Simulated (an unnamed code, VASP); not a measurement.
# GeS (Pnma): VASP beside the unnamed code

Wanted: the spread between two codes on one cell, functional and k mesh. The cell is taken from a series of runs on this material, whose earlier steps may have relaxed, scaled, displaced or heated it; both programs get it as it stands.

Method: plane waves, with VASP 6.6.1 beside it; PBE, in the unnamed code.

## 1. Starting point

The structure is orthorhombic, space group Pnma (No. 62). The conventional cell has a = 10.781 Å, b = 3.603 Å, c = 4.523 Å, α = 90.00°, β = 90.00°, γ = 90.00°. Nearest to Ge lie 3 S at 2.42 to 2.44 Å. S has 3 Ge at 2.42 to 2.44 Å nearest. Farther neighbours and most contacts between anions are not listed.

Coordinates:

```xyz
8
Lattice="10.7808 0.0000 0.0000 0.0000 3.6031 0.0000 0.0000 0.0000 4.5231" Properties=species:S:1:pos:R:3 pbc="T T T"
Ge    9.4035    0.9008    1.6595
Ge    1.3773    2.7024    2.8636
Ge    6.7677    2.7024    3.9211
Ge    4.0131    0.9008    0.6021
S     7.0596    0.9008    2.3285
S     3.7212    2.7024    2.1947
S     9.1116    2.7024    0.0669
S     1.6692    0.9008    4.4562
```

## 2. VASP: relaxation of cell and atoms, PBE

The relaxed volume is the usual yardstick between codes: in a stiff, nearly cubic crystal its relative difference is about their pressure difference at one cell divided by the bulk modulus.

Lines of VASP's logs that name or quote its potential files are left out.

Contents of INCAR:

```
SYSTEM = GeS
PREC = Accurate
ENCUT = 500
EDIFF = 1E-07
NELM = 120
ISMEAR = 0
SIGMA = 0.01
LREAL = .FALSE.
ALGO = Normal
GGA = PE
NBANDS = 49
LORBIT = 11
LWAVE = .FALSE.
LCHARG = .FALSE.
ISIF = 3
IBRION = 2
NSW = 80
EDIFFG = -0.005
LASPH = .TRUE.
GGA_COMPAT = .FALSE.
NELMIN = 4
EFERMI = MIDGAP
KPAR = 2
```

Contents of POSCAR:

```
GeS
1.0
   10.7807520000      0.0000000000      0.0000000000
    0.0000000000      3.6031400000      0.0000000000
    0.0000000000      0.0000000000      4.5231250000
Ge S
4 4
Direct
    0.8722462960      0.2500000000      0.3668910322
    0.1277536113      0.7500000000      0.6331089678
    0.6277536113      0.7500000000      0.8668911427
    0.3722462960      0.2500000000      0.1331088573
    0.6548306649      0.2500000000      0.5147881166
    0.3451692424      0.7500000000      0.4852118834
    0.8451692424      0.7500000000      0.0147882272
    0.1548307576      0.2500000000      0.9852117728
```

Contents of KPOINTS:

```
Automatic mesh
0
Gamma
3 8 6
0 0 0
```

PAW data sets: Ge_d and S (PBE family, release 64).

Run with:

```
> mpirun -np 2 vasp_std
```

Numbers of over 12 decimals in the logs are rounded to 6 here.

Output:

```text
[banner, memory and clock lines left out]
running    2 mpi-ranks, on    1 nodes
 distrk:  each k-point on    1 cores,    2 groups
 distr:  one band on    1 cores,    1 groups

 POSCAR found type information on POSCAR GeS
 POSCAR found :  2 types and       8 ions
 LDA part: xc-table for (Slater+PW92), standard interpolation
 POSCAR, INCAR and KPOINTS ok, starting setup
 FFT: planning ... GRIDC
 FFT: planning ... GRID_SOFT
 FFT: planning ... GRID
 WAVECAR not read
 entering main loop
       N       E                     dE             d eps       ncg     rms          rms(c)
DAV:   1     0.920223755087E+03    0.92022E+03   -0.35992E+04  5010   0.346E+03
DAV:   2     0.148256804128E+03   -0.77197E+03   -0.73969E+03  3920   0.968E+02
DAV:   3    -0.228377599087E+02   -0.17109E+03   -0.16368E+03  4563   0.230E+02
DAV:   4    -0.368824847984E+02   -0.14045E+02   -0.13834E+02  4695   0.731E+01
DAV:   5    -0.373940254605E+02   -0.51154E+00   -0.50987E+00  4733   0.140E+01    0.133E+01
DAV:   6    -0.366275290581E+02    0.76650E+00   -0.16525E+00  5643   0.663E+00    0.872E+00
DAV:   7    -0.366236131688E+02    0.39159E-02   -0.67440E-01  5111   0.292E+00    0.187E+00
DAV:   8    -0.366129277333E+02    0.10685E-01   -0.81402E-02  5404   0.195E+00    0.427E-01
DAV:   9    -0.366135191552E+02   -0.59142E-03   -0.10875E-02  4622   0.634E-01    0.170E-01
DAV:  10    -0.366136417678E+02   -0.12261E-03   -0.10332E-03  5326   0.161E-01    0.782E-02
DAV:  11    -0.366137144859E+02   -0.72718E-04   -0.11442E-04  5359   0.747E-02    0.252E-02
DAV:  12    -0.366137170445E+02   -0.25586E-05   -0.27467E-05  4791   0.241E-02    0.105E-02
DAV:  13    -0.366137195279E+02   -0.24834E-05   -0.84819E-06  4717   0.180E-02    0.401E-03
DAV:  14    -0.366137194574E+02    0.70542E-07   -0.13542E-06  4111   0.814E-03    0.288E-03
DAV:  15    -0.366137193157E+02    0.14162E-06   -0.27718E-07  3573   0.355E-03    0.830E-04
DAV:  16    -0.366137193248E+02   -0.90804E-08   -0.63355E-08  2670   0.152E-03
   1 F= -.36613719E+02 E0= -.36613719E+02  d E =-.366137E+02
[... from here on, the cycles between the ionic steps are left out ...]
   2 F= -.36634751E+02 E0= -.36634751E+02  d E =-.210322E-01
   3 F= -.36640735E+02 E0= -.36640735E+02  d E =-.270156E-01
  25 F= -.36647919E+02 E0= -.36647919E+02  d E =-.419945E-04
  26 F= -.36647937E+02 E0= -.36647937E+02  d E =-.595531E-04
  27 F= -.36647957E+02 E0= -.36647957E+02  d E =-.794580E-04
  28 F= -.36647975E+02 E0= -.36647975E+02  d E =-.177652E-04
  29 F= -.36648023E+02 E0= -.36648023E+02  d E =-.657060E-04
  30 F= -.36648094E+02 E0= -.36648094E+02  d E =-.136996E-03
  31 F= -.36648138E+02 E0= -.36648138E+02  d E =-.181501E-03
  32 F= -.36648137E+02 E0= -.36648137E+02  d E =-.180098E-03
  33 F= -.36648140E+02 E0= -.36648140E+02  d E =-.183203E-03
  34 F= -.36648166E+02 E0= -.36648166E+02  d E =-.256194E-04
 trial-energy change:   -0.000026  1 .order   -0.000025   -0.000032   -0.000019
 step:   1.1563(harm=  1.1563)  dis= 0.00380  next Energy=   -36.648178 (dE=-0.381E-04)
 bond charge predicted
       N       E                     dE             d eps       ncg     rms          rms(c)
DAV:   1    -0.366480548117E+02    0.11100E-03   -0.10235E-01  4897   0.165E+00    0.788E-02
DAV:   2    -0.366482066841E+02   -0.15187E-03   -0.22216E-03  4591   0.287E-01    0.381E-02
DAV:   3    -0.366481928255E+02    0.13859E-04   -0.89508E-05  5281   0.637E-02    0.272E-02
DAV:   4    -0.366481831854E+02    0.96401E-05   -0.14316E-05  5153   0.317E-02    0.824E-03
DAV:   5    -0.366481819109E+02    0.12745E-05   -0.43921E-06  4525   0.135E-02    0.350E-03
DAV:   6    -0.366481817724E+02    0.13851E-06   -0.30129E-07  3078   0.534E-03    0.262E-03
DAV:   7    -0.366481815123E+02    0.26017E-06   -0.69659E-08  2248   0.177E-03    0.432E-04
DAV:   8    -0.366481814639E+02    0.48341E-07   -0.34780E-08  2100   0.183E-03
  35 F= -.36648181E+02 E0= -.36648181E+02  d E =-.413018E-04
 curvature: -14.81 expect dE=-0.783E-04 dE for cont linesearch -0.275E-06
 trial: gam=-0.13072 g(F)=  0.296E-05 g(S)=  0.233E-05 ort = 0.560E-05 (trialstep = 0.623E+00)
 search vector abs. value=  0.327E-04
 reached required accuracy - stopping structural energy minimisation
```

Parts of OUTCAR (step 2):

```text
ion  position               nearest neighbor table
   1  0.872  0.250  0.367-   7 2.42   7 2.42   5 2.44
   2  0.128  0.750  0.633-   8 2.42   8 2.42   6 2.44
   3  0.628  0.750  0.867-   5 2.42   5 2.42   7 2.44
   4  0.372  0.250  0.133-   6 2.42   6 2.42   8 2.44
   5  0.655  0.250  0.515-   3 2.42   3 2.42   1 2.44
   6  0.345  0.750  0.485-   4 2.42   4 2.42   2 2.44
   7  0.845  0.750  0.015-   1 2.42   1 2.42   3 2.44
   8  0.155  0.250  0.985-   2 2.42   2 2.42   4 2.44

  LATTYP: Found a simple orthorhombic cell.
 ALAT       =     3.6031400000
 B/A-ratio  =     1.2553286855
 C/A-ratio  =     2.9920436064

 Subroutine GETGRP returns: Found  8 space group operations
 (whereof  2 operations were pure point group operations)

The static configuration has the point symmetry S_2 .
 The point group associated with its full space group is D_2h.

 Found     40 irreducible k-points:

   k-points           NKPTS =     40   k-points in BZ     NKDIM =     40   number of bands    NBANDS=     49

   dimension x,y,z NGX =    80 NGY =   28 NGZ =   36
   dimension x,y,z NGXF=   160 NGYF=   56 NGZF=   72

   ENCUT  =  500.0 eV  36.75 Ry    6.06 a.u.  19.66  6.57  8.25*2*pi/ulx,y,z

   NELECT =      80.0000    total number of electrons

 k-points in reciprocal lattice and weights: Automatic mesh
   0.00000000  0.00000000  0.00000000       0.007
   0.33333333  0.00000000  0.00000000       0.014
   0.00000000  0.12500000  0.00000000       0.014
   0.33333333  0.12500000  0.00000000       0.028
   0.00000000  0.25000000  0.00000000       0.014
   0.33333333  0.25000000  0.00000000       0.028
   0.00000000  0.37500000  0.00000000       0.014
   0.33333333  0.37500000  0.00000000       0.028
   0.00000000  0.50000000  0.00000000       0.007
[...]
0.00000000  0.50000000  0.50000000       0.007
   0.33333333  0.50000000  0.50000000       0.014

 average (electrostatic) potential at core
       1 -74.7517       2 -74.7517       3 -74.7517       4 -74.7517       5 -87.1311
       6 -87.1311       7 -87.1311       8 -87.1311

 E-fermi :   4.9258

 k-point     1 :       0.0000    0.0000    0.0000
  band No.  band energies     occupation
    ...
     36       2.3198      2.00000
     37       2.7211      2.00000
     38       3.4567      2.00000
     39       3.5143      2.00000
     40       4.3124      2.00000
     41       5.5391      0.00000
     42       6.8661      0.00000
     43       7.0551      0.00000
     44       7.2595      0.00000
     45       7.4526      0.00000
    ...

 k-point     2 :       0.3333    0.0000    0.0000
  band No.  band energies     occupation
    ...
     36       2.4376      2.00000
     37       2.6342      2.00000
     38       2.7611      2.00000
     39       3.7580      2.00000
     40       4.1443      2.00000
     41       6.3083      0.00000
     42       6.7718      0.00000
     43       6.9131      0.00000
     44       7.0521      0.00000
     45       7.7603      0.00000
    ...

 k-point     3 :       0.0000    0.1250    0.0000
  band No.  band energies     occupation
    ...
     36       2.2830      2.00000
     37       2.4840      2.00000
     38       3.5315      2.00000
     39       3.6476      2.00000
     40       4.2108      2.00000
     41       5.6569      0.00000
     42       7.0158      0.00000
     43       7.2124      0.00000
     44       7.2984      0.00000
     45       7.6296      0.00000
    ...

  Total        0.0148138     -0.0084218      0.0097954      0.0000000      0.0000000      0.0000000
  in kB        0.1351187     -0.0768170      0.0893458      0.0000000      0.0000000      0.0000000
  external PRESSURE =       0.0492158 kB  Pullay stress =       0.0000000 kB

  energy-cutoff  :      500.00
  volume of cell :      175.66
      direct lattice vectors                 reciprocal lattice vectors
    10.772415074  0.000000000  0.000000000     0.092829694  0.000000000  0.000000000
     0.000000000  3.663516653 -0.000000000     0.000000000  0.272961773  0.000000000
     0.000000000 -0.000000000  4.450918547     0.000000000  0.000000000  0.224672725

 POSITION                                       TOTAL-FORCE (eV/Angst)
 -----------------------------------------------------------------------------------
      9.41555      0.91588      1.63040         0.003327     -0.000000      0.000098
      1.35686      2.74764      2.82052        -0.003327      0.000000     -0.000098
      6.74307      2.74764      3.85585        -0.003327     -0.000000      0.000098
      4.02935      0.91588      0.59506         0.003327      0.000000     -0.000098
      7.03208      0.91588      2.24052        -0.002058     -0.000000      0.000099
      3.74033      2.74764      2.21040         0.002058      0.000000     -0.000099
      9.12654      2.74764      0.01506         0.002058     -0.000000      0.000099
      1.64588      0.91588      4.43586        -0.002058      0.000000     -0.000099
 -----------------------------------------------------------------------------------
    total drift:                               -0.000536     -0.000000      0.001737

  FREE ENERGIE OF THE ION-ELECTRON SYSTEM (eV)
  ---------------------------------------------------
  free  energy   TOTEN  =       -36.6481814639 eV

  energy  without entropy=      -36.6481814639  energy(sigma->0) =      -36.64818146

 reached required accuracy - stopping structural energy minimisation

 total charge
# of ion       s       p       d       tot
------------------------------------------
    1        1.310   0.792  10.033  12.135
    2        1.310   0.792  10.033  12.135
    3        1.310   0.792  10.033  12.135
    4        1.310   0.792  10.033  12.135
    5        1.353   2.336   0.000   3.690
    6        1.353   2.336   0.000   3.690
    7        1.353   2.336   0.000   3.690
    8        1.353   2.336   0.000   3.690
--------------------------------------------------
tot         10.654  12.511  40.133  63.299

[... 3 further parts left out ...]
```

CONTCAR:

```
GeS
   1.00000000000000
    10.7724150743689613    0.0000000000000000    0.0000000000000000
     0.0000000000000000    3.6635166526596188   -0.0000000000000002
     0.0000000000000000   -0.0000000000000002    4.4509185466099259
  Ge              S
     4     4
Direct
     0.8740428956644237    0.2500000000000000    0.3663053310369863
     0.1259570116355773    0.7500000000000000    0.6336946689630137
     0.6259570116355775    0.7500000000000000    0.8663054415369830
     0.3740428956644239    0.2500000000000000    0.1336945584630170
     0.6527860931764619    0.2500000000000000    0.5033826559516282
     0.3472138141235324    0.7500000000000000    0.4966173440483716
     0.8472138141235322    0.7500000000000000    0.0033827665516268
     0.1527861858764675    0.2500000000000000    0.9966172334483733
```

The run keeps the 8 symmetry operations of its start, so it cannot find a distortion of lower symmetry.

(Continued in part 2 of 2.)

[Lines on the potential files, build, host, timing and source positions are cut from VASP's logs without a mark.]

[Logs are printed without paths, hosts, clocks, repeated set-up lines and the standing remarks that a program may print on its own settings, such as how far it seeks lower states.]

[Hosts, paths, dates, database ids (printed as entryN), source tags and the programs' standing remarks are cut or masked in the printed files.]

[VASP runs that did not converge can be left out without a line of their own.]
